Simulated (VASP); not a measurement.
Set up this calculation in VASP 6.6.1, as the native input.

* Task: single point
* Functional: PBE
* Potentials or basis: VASP PAW PBE potentials, release 64 (Ni)
* Cutoff: 520 eV
* k mesh: 20 × 20 × 20
* Occupations: gaussian, width 0.1 eV
* Spin: no spin polarisation
* Further INCAR settings: ALGO = Normal; EDIFF = 1e-07; NBANDS = 11

The structure of Ni lies in POSCAR:

```
Ni                                      
1.0
   -0.0000000000      1.7901460122      1.7901460122
    1.7901460122      0.0000000000      1.7901460122
    1.7901460122      1.7901460122      0.0000000000
  Ni            
     1
Direct
     0.0000000000000000    0.0000000000000000    0.0000000000000000
```

The cell isn't the ideal one: a relaxed cell with its volume scaled by 1.06.

These files were run (other wordings do the same):

INCAR

```
PREC = Accurate ; ENCUT = 520
EDIFF = 1E-7 ; ISMEAR = 0
SIGMA = 0.1 ; LREAL = F
LASPH = T ; NELM = 60
ALGO = Normal ; ISIF = 2
LWAVE = F ; LCHARG = F
GGA = PE ; NBANDS = 11
```

KPOINTS

```
Automatic mesh
0
Gamma
  20 20 20
```

Potentials or basis: VASP PAW PBE potentials, release 64 (Ni).

Command:

```console
$ cat potpaw_PBE.64/Ni/POTCAR > POTCAR
$ mpirun -np 1 vasp_std > vasp.out
```

It gave:

* Pressure: -10.1 GPa
* Band gap on the k mesh: none (metal or under the smearing width)

Caveat: the run has no spin polarisation.

It took 32 s on 1 thread of Intel(R) Xeon(R) Platinum 8259CL CPU @ 2.50GHz (Skylake/Cascade Lake), on a shared host, peak memory 0.15 GiB.
